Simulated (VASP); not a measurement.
# SnPbSe2 (R-3m) in VASP: notebook, part 2 of 3

VASP 6.6.1. The steps go on from the part before.

**3. Single point, r2SCAN**

Contents of POSCAR:

```
SnPbSe2
1.0
    2.1573100000      1.2455200000      7.0447200000
   -2.1573100000      1.2455200000      7.0447200000
    0.0000000000     -2.4910500000      7.0447200000
Sn Pb Se
1 1 2
Direct
    0.5000000000      0.5000000000      0.5000000000
    0.0000000000      0.0000000000      0.0000000000
    0.7525600000      0.7525600000      0.7525600000
    0.2474400000      0.2474400000      0.2474400000
```

Contents of INCAR.step1:

```
PREC = Accurate ; ENCUT = 520
ISMEAR = 0 ; SIGMA = 0.01
LREAL = False ; LASPH = True
NELM = 80 ; NBANDS = 28
GGA = PE ; ALGO = Normal
EDIFF = 1E-4 ; LWAVE = True
LCHARG = False
```

Contents of INCAR.step2:

```
PREC = Accurate ; ENCUT = 520
EDIFF = 1E-7 ; ISMEAR = 0
SIGMA = 0.01 ; LREAL = False
LASPH = True ; NELM = 80
ALGO = Normal ; ISIF = 2
LWAVE = False ; LCHARG = False
METAGGA = R2SCAN ; LMIXTAU = True
NBANDS = 28 ; ISTART = 1
```

Contents of KPOINTS:

```
regular mesh
0
Gamma
  4 4 4
```

Potentials or basis: VASP PAW PBE potentials, release 64 (Sn_d, Pb_d, Se).

Command:

```bash
$ cat potpaw_PBE.64/Sn_d/POTCAR potpaw_PBE.64/Pb_d/POTCAR potpaw_PBE.64/Se/POTCAR > POTCAR
$ cp INCAR.step1 INCAR
$ mpirun -np 1 vasp_std > vasp.out
$ cp INCAR.step2 INCAR
$ mpirun -np 1 vasp_std > vasp.out
```

OUTCAR:

```text
PREC = Accurate
   ENCUT = 520
   EDIFF = 1E-7
   ISMEAR = 0
   LREAL = False
   LASPH = True
   NELM = 80
   ISIF = 2
   METAGGA = R2SCAN
   ISTART = 1

 ion  position               nearest neighbor table
   1  0.500  0.500  0.500-   4 3.02   4 3.02   3 3.02   3 3.02   4 3.02   3 3.02
   2  0.000  0.000  0.000-   3 3.08   3 3.08   4 3.08   4 3.08   3 3.08   4 3.08
   3  0.753  0.753  0.753-   1 3.02   1 3.02   1 3.02   2 3.08   2 3.08   2 3.08
   4  0.247  0.247  0.247-   1 3.02   1 3.02   1 3.02   2 3.08   2 3.08   2 3.08

  LATTYP: Found a trigonal (rhomboedric) cell.
 ALAT       =     7.4721741404
 COS(alpha) =     0.8332901965

  Lattice vectors:

 A1 = (   2.1573100000,   1.2455200000,   7.0447200000)
 A2 = (  -2.1573100000,   1.2455200000,   7.0447200000)
 A3 = (   0.0000000000,  -2.4910500000,   7.0447200000)

Analysis of symmetry for initial positions (statically):
=====================================================================
 Subroutine PRICEL returns:
 Original cell was already a primitive cell.

 Routine SETGRP: Setting up the symmetry group for a
 trigonal (rhombohedral) supercell.

 Subroutine GETGRP returns: Found 12 space group operations
 (whereof 12 operations were pure point group operations)
 out of a pool of 12 trial point group operations.

The static configuration has the point symmetry D_3d.

Analysis of symmetry for dynamics (positions and initial velocities):
=====================================================================
 Subroutine PRICEL returns:
 Original cell was already a primitive cell.

 Routine SETGRP: Setting up the symmetry group for a
 trigonal (rhombohedral) supercell.

 Subroutine GETGRP returns: Found 12 space group operations
 (whereof 12 operations were pure point group operations)
 out of a pool of 12 trial point group operations.

The dynamic configuration has the point symmetry D_3d.

 Subroutine INISYM returns: Found 12 space group operations
 (whereof 12 operations are pure point group operations),
 and found     1 'primitive' translations

----------------------------------------------------------------------------------------

                                     Primitive cell

  volume of cell :     113.5741

  direct lattice vectors                    reciprocal lattice vectors
     2.157310000  1.245520000  7.044720000     0.231770121  0.133812561  0.047316824
    -2.157310000  1.245520000  7.044720000    -0.231770121  0.133812561  0.047316824
     0.000000000 -2.491050000  7.044720000     0.000000000 -0.267625121  0.047316634

  length of vectors
     7.472174140  7.472174140  7.472175719     0.271775776  0.271775776  0.271775771

  position of ions in fractional coordinates (direct lattice)
     0.500000000  0.500000000  0.500000000
     0.000000000  0.000000000  0.000000000
     0.752560000  0.752560000  0.752560000
     0.247440000  0.247440000  0.247440000

  ion indices of the primitive-cell ions
   primitive index   ion index
                 1           1
                 2           2
                 3           3
                 4           4

[... 24 lines left out ...]
 Found     13 irreducible k-points:

 Following reciprocal coordinates:
            Coordinates               Weight
  0.000000  0.000000  0.000000      1.000000
  0.250000  0.000000 -0.000000      6.000000
  0.500000  0.000000 -0.000000      3.000000
  0.250000  0.250000 -0.000000      6.000000
  0.500000  0.250000 -0.000000     12.000000
 -0.250000  0.250000  0.000000      6.000000
  0.500000  0.500000 -0.000000      3.000000
  0.250000  0.250000  0.250000      2.000000
  0.500000  0.250000  0.250000      6.000000
 -0.250000  0.250000  0.250000      6.000000
  0.500000  0.500000  0.250000      6.000000
 -0.250000  0.500000  0.250000      6.000000
  0.500000  0.500000  0.500000      1.000000
   k-points           NKPTS =     13   k-points in BZ     NKDIM =     13   number of bands    NBANDS=     28
   number of dos      NEDOS =    301   number of ions     NIONS =      4
   total plane-waves  NPLWV = 175616
   dimension x,y,z NGX =    56 NGY =   56 NGZ =   56
   dimension x,y,z NGXF=   112 NGYF=  112 NGZF=  112
   ions per type =               1   1   2
   NGX,Y,Z   is equivalent  to a cutoff of  12.46, 12.46, 12.46 a.u.
   NGXF,Y,Z  is equivalent  to a cutoff of  24.92, 24.92, 24.92 a.u.
 SYSTEM =  unknown system
   PREC   = accura    normal or accurate (medium, high low for compatibility)
   ISTART =      1    job   : 0-new  1-cont  2-samecut
   ICHARG =      0    charge: 1-file 2-atom 10-const
   ISPIN  =      1    spin polarized calculation?
   LNONCOLLINEAR =      F non collinear calculations
   LSORBIT =      F    spin-orbit coupling
   LASPH  =      T    aspherical Exc in radial PAW
   ENCUT  =  520.0 eV  38.22 Ry    6.18 a.u.  13.89 13.89 13.89*2*pi/ulx,y,z
   NELM   =     80;   NELMIN=  2; NELMDL=  0     # of ELM steps
   EDIFF  = 0.1E-06   stopping-criterion for ELM
   LREAL  =      F    real-space projection
   EDIFFG = 0.1E-05   stopping-criterion for IOM
   NSW    =      0    number of steps for IOM
   IBRION =     -1    ionic relax: 0-MD 1-quasi-New 2-CG
   NFREE  =      0    steps in history (QN), initial steepest desc. (CG)
   ISIF   =      2    stress and relaxation
   ISYM   =      2    0-nonsym 1-usesym 2-fastsym
   POTIM  = 0.5000    time-step for ionic-motion
   TEBEG  =    0.0;   TEEND  =   0.0 temperature during run
   PSTRESS=    0.0 pullay stress
   NELECT =      40.0000    total number of electrons
   NUPDOWN=      -1.0000    fix difference up-down
   EMIN   =  10.00;   EMAX   =-10.00  energy-range for DOS
   EFERMI =   0.00;   METHOD = LEGACY
   ISMEAR =     0;   SIGMA  =   0.01  broadening in eV -4-tet -1-fermi 0-gaus
   EFERMI_NEDOS =   21; number of points for ismear=-14 and -15
   IALGO  =     38    algorithm
   IMIX   =      4    mixing-type and parameters
     AMIX     =   0.40;   BMIX     =  1.00
     AMIX_MAG =   1.60;   BMIX_MAG =  1.00
  volume/ion in A,a.u.               =      28.39       191.61
  Fermi-wavevector in a.u.,A,eV,Ry     =   1.156117  2.184744 18.185628  1.336606
  Thomas-Fermi vector in A             =   2.292740
   LORBIT       =      0    0 simple, 1 ext, 2 COOP (PROOUT), +10 PAW based schemes
   METAGGA = R2SCAN    functional components
   LHFCALC =     F    Hartree Fock is set to
   AEXX    =    0.0000 exact exchange contribution
   IVDW    =     0    specifies the selected vdW correction
   LEPSILON=     F    determine dielectric tensor
   LRPA    =     F    only Hartree local field effects (RPA)
 non-spin polarized calculation
 Gauss-broadening in eV      SIGMA  =   0.01
  energy-cutoff  :      520.00
  volume of cell :      113.57
 maximum number of plane-waves:      3078
   NGX = 27   NGY = 27   NGZ = 27

 number of electron      40.0000005 magnetization

 Free energy of the ion-electron system (eV)
  ---------------------------------------------------
  ext. energy  EPLUGINS =         0.00000000
  ---------------------------------------------------
  free energy    TOTEN  =      -111.79884091 eV

  energy without entropy =     -111.79884091  energy(sigma->0) =     -111.79884091

 E-fermi :   5.3929     XC(G=0): -10.0533

 val. band max:        5.3442506714   @ k =   0.5000   0.5000  -0.0000
 cond. band min:       5.4415402184   @ k =   0.0000   0.0000   0.0000
 fundamental gap:      0.0972895470
 Fermi energy:         5.3929464566

 k-point     1 :       0.0000    0.0000    0.0000
  band No.  band energies     occupation
      1     -17.1559      2.00000
      2     -17.1559      2.00000
      3     -17.1468      2.00000
      4     -17.1436      2.00000
      5     -17.1436      2.00000
      6     -12.5965      2.00000
[... 392 lines left out ...]
     27      11.7864      0.00000
     28      11.8203      0.00000

------------------------ aborting loop because EDIFF is reached ----------------------------------------

  FORCE on cell =-STRESS in cart. coord.  units (eV):
  Direction    XX          YY          ZZ          XY          YZ          ZX
  --------------------------------------------------------------------------------------
  -------------------------------------------------------------------------------------
  Total       -0.0113721     -0.0113721      0.0071377      0.0000000     -0.0000000      0.0000000
  in kB       -0.1604246     -0.1604246      0.1006912      0.0000000     -0.0000000      0.0000000
  external PRESSURE =      -0.0733860 kB  Pullay stress =       0.0000000 kB

 VOLUME and BASIS-vectors are now :
 -----------------------------------------------------------------------------
  energy-cutoff  :      520.00
  volume of cell :      113.57
      direct lattice vectors                 reciprocal lattice vectors
     2.157310000  1.245520000  7.044720000     0.231770121  0.133812561  0.047316824
    -2.157310000  1.245520000  7.044720000    -0.231770121  0.133812561  0.047316824
     0.000000000 -2.491050000  7.044720000     0.000000000 -0.267625121  0.047316634

 POSITION                                       TOTAL-FORCE (eV/Angst)
 -----------------------------------------------------------------------------------
      0.00000     -0.00001     10.56708        -0.000000     -0.000000     -0.000000
      0.00000      0.00000      0.00000         0.000000     -0.000000      0.000000
      0.00000     -0.00001     15.90472        -0.000000     -0.000000      0.009615
      0.00000     -0.00000      5.22944        -0.000000      0.000000     -0.009615
 -----------------------------------------------------------------------------------
    total drift:                               -0.000000     -0.000000      0.000000

  FREE ENERGIE OF THE ION-ELECTRON SYSTEM (eV)
  ---------------------------------------------------
  free  energy   TOTEN  =      -111.7988409095 eV

  energy  without entropy=     -111.7988409095  energy(sigma->0) =     -111.79884091
```

Run time: 15 min. Hardware: 1 thread of Oxide Virtual Turin-like, shared host; peak memory 0.44 GiB.

Results:

```yaml
Free_energy: -111.7988 eV
Pressure: 0.0 GPa
Largest_force: 0.010 eV/Å
Band_gap_on_the_k_mesh: 0.10 eV
```

Forces in eV/Å, atoms in the order of the input:
```
Sn   0.000  0.000  0.000
Pb   0.000  0.000  0.000
Se   0.000  0.000  0.010
Se   0.000  0.000 -0.010
```

Levels at points of the mesh, in eV from the valence-band top:
```csv
k point,band 16,band 17,band 18,band 19,band 20,band 21,band 22,band 23,band 24,band 25
"(0.00, 0.00, 0.00)",-2.49,-2.48,-2.16,-2.16,-0.03,0.10,1.33,1.33,4.44,4.45
"(0.50, 0.00, 0.00)",-4.11,-3.29,-3.13,-2.73,-2.26,2.72,2.74,3.33,3.40,4.31
"(0.50, 0.50, 0.00)",-3.88,-3.87,-2.15,-2.15,0.00,0.10,1.34,1.34,3.43,5.43
"(0.50, 0.50, 0.50)",-2.38,-2.35,-2.35,-1.44,-1.23,1.78,2.36,2.46,2.46,2.68
```

Caveat: the k points lie up to 0.43 Å⁻¹ apart; the PAW data sets were made with another functional, which shifts forces and pressure a little; spin-orbit coupling is left out, which moves the levels of the heavy elements.

**4. Single point, r2SCAN**

POSCAR is that of step 3.

Contents of INCAR.step1:

```
SYSTEM = SnPbSe2
PREC     = Accurate       ! precision mode
ENCUT    = 520            ! plane-wave cutoff, eV
ISMEAR   = 0              ! smearing method
SIGMA    = 0.01           ! smearing width, eV
LREAL    = .False.        ! projectors in reciprocal space
LASPH    = .True.         ! aspherical terms in the spheres
NELM     = 100            ! most SCF steps
NBANDS   = 28             ! bands
GGA      = PE             ! functional
ALGO     = Normal         ! electronic algorithm
EDIFF    = 1E-4           ! SCF threshold, eV
LWAVE    = .True.         ! write WAVECAR
LCHARG   = .False.        ! write CHGCAR
```

Contents of INCAR.step2:

```
SYSTEM = SnPbSe2
PREC     = Accurate       ! precision mode
ENCUT    = 520            ! plane-wave cutoff, eV
EDIFF    = 1E-6           ! SCF threshold, eV
ISMEAR   = 0              ! smearing method
SIGMA    = 0.01           ! smearing width, eV
LREAL    = .False.        ! projectors in reciprocal space
LASPH    = .True.         ! aspherical terms in the spheres
NELM     = 100            ! most SCF steps
ALGO     = Normal         ! electronic algorithm
ISIF     = 2              ! what is computed and relaxed
LWAVE    = .False.        ! write WAVECAR
LCHARG   = .True.         ! write CHGCAR
METAGGA  = R2SCAN         ! meta-GGA
LMIXTAU  = .True.       
LELF     = .True.         ! ELF
LVHAR    = .True.       
NBANDS   = 28             ! bands
ISTART   = 1
```

Contents of KPOINTS:

```
regular mesh
0
Gamma
  6 6 6
  0 0 0
```

Command:

```bash
$ cat potpaw_PBE.64/Sn_d/POTCAR potpaw_PBE.64/Pb_d/POTCAR potpaw_PBE.64/Se/POTCAR > POTCAR
$ cp INCAR.step1 INCAR
$ mpirun -np 1 vasp_std > vasp.out
$ cp INCAR.step2 INCAR
$ mpirun -np 1 vasp_std > vasp.out
```

It took 30 min on 1 thread of Oxide Virtual Turin-like, shared host; peak memory 0.49 GiB.

Results (log left out):

- Free energy: -111.7947 eV
- Pressure: 0.0 GPa
- Largest force: 0.009 eV/Å
- Band gap on the k mesh: 0.10 eV

Forces in eV/Å, atoms in the order of the input:
```
Sn   0.000  0.000  0.000
Pb   0.000  0.000  0.000
Se   0.000  0.000  0.009
Se   0.000  0.000 -0.009
```

Levels at points of the mesh, in eV from the valence-band top:
| k point | band 16 | band 17 | band 18 | band 19 | band 20 | band 21 | band 22 | band 23 | band 24 | band 25 |
| --- | --- | --- | --- | --- | --- | --- | --- | --- | --- | --- |
| (0.00, 0.00, 0.00) | -2.49 | -2.48 | -2.16 | -2.16 | -0.03 | 0.10 | 1.33 | 1.33 | 4.44 | 4.45 |
| (0.50, 0.00, 0.00) | -4.11 | -3.29 | -3.13 | -2.72 | -2.27 | 2.72 | 2.74 | 3.33 | 3.40 | 4.31 |
| (0.50, 0.50, 0.00) | -3.88 | -3.87 | -2.15 | -2.14 | 0.00 | 0.10 | 1.34 | 1.34 | 3.43 | 5.43 |
| (0.50, 0.50, 0.50) | -2.38 | -2.35 | -2.35 | -1.43 | -1.23 | 1.78 | 2.36 | 2.46 | 2.46 | 2.68 |

Caveat: the PAW data sets were made with another functional, which shifts forces and pressure a little; spin-orbit coupling is left out, which moves the levels of the heavy elements.

(Part 2 of 3 ends here.)
